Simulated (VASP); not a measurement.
A run of VASP 6.6.1:

Contents of INCAR:

```
SYSTEM = Si8SbO15
PREC = Accurate ; ENCUT = 520
EDIFF = 1E-8 ; ISMEAR = -1
SIGMA = 0.01 ; LREAL = Auto
LASPH = .True. ; NELM = 100
ALGO = Fast ; ISIF = 2
LWAVE = .False. ; LCHARG = .False.
GGA = PE ; LEFG = .True.
NELECT = 128.0 ; NBANDS = 82
```

File KPOINTS:

```
regular mesh
0
Gamma
  3 3 3
  0 0 0
```

File POSCAR:

```
Si8SbO15
1.0
    7.0817519600      0.0000000000      0.0000000000
    0.0000000000      7.0817519600      0.0000000000
    0.0000000000      0.0000000000      7.0817519600
Si O Sb
8 15 1
Direct
    0.9779763900      0.5220236100      0.4779763900
    0.5220236100      0.4779763900      0.9779763900
    0.4779763900      0.9779763900      0.5220236100
    0.0220236100      0.0220236100      0.0220236100
    0.7167572800      0.7832427200      0.2167572800
    0.7832427200      0.2167572800      0.7167572800
    0.2167572800      0.7167572800      0.7832427200
    0.2832427200      0.2832427200      0.2832427200
    0.8608409200      0.3364575500      0.5393592500
    0.3608409200      0.1635424500      0.4606407500
    0.1391590800      0.8364575500      0.9606407500
    0.1635424500      0.4606407500      0.3608409200
    0.9606407500      0.1391590800      0.8364575500
    0.4606407500      0.3608409200      0.1635424500
    0.3364575500      0.5393592500      0.8608409200
    0.5393592500      0.8608409200      0.3364575500
    0.3475572300      0.8475572300      0.6524427700
    0.6524427700      0.3475572300      0.8475572300
    0.8475572300      0.6524427700      0.3475572300
    0.6391590800      0.6635424500      0.0393592500
    0.0393592500      0.6391590800      0.6635424500
    0.6635424500      0.0393592500      0.6391590800
    0.8364575500      0.9606407500      0.1391590800
    0.1524427700      0.1524427700      0.1524427700
```

Potentials or basis: VASP PAW PBE potentials, release 64 (Si, O, Sb).

Run with:

```bash
$ cat potpaw_PBE.64/Si/POTCAR potpaw_PBE.64/O/POTCAR potpaw_PBE.64/Sb/POTCAR > POTCAR
$ mpirun -np 1 vasp_std > vasp.out
```

Hardware: 1 thread of Intel(R) Xeon(R) Platinum 8488C (Sapphire Rapids) (shared host).

How long does it take, and how much memory?

It took 6.4 min on 1 thread of Intel(R) Xeon(R) Platinum 8488C (Sapphire Rapids) (shared host), peak memory 0.44 GiB. Counts: scf iterations 25, k points 6.
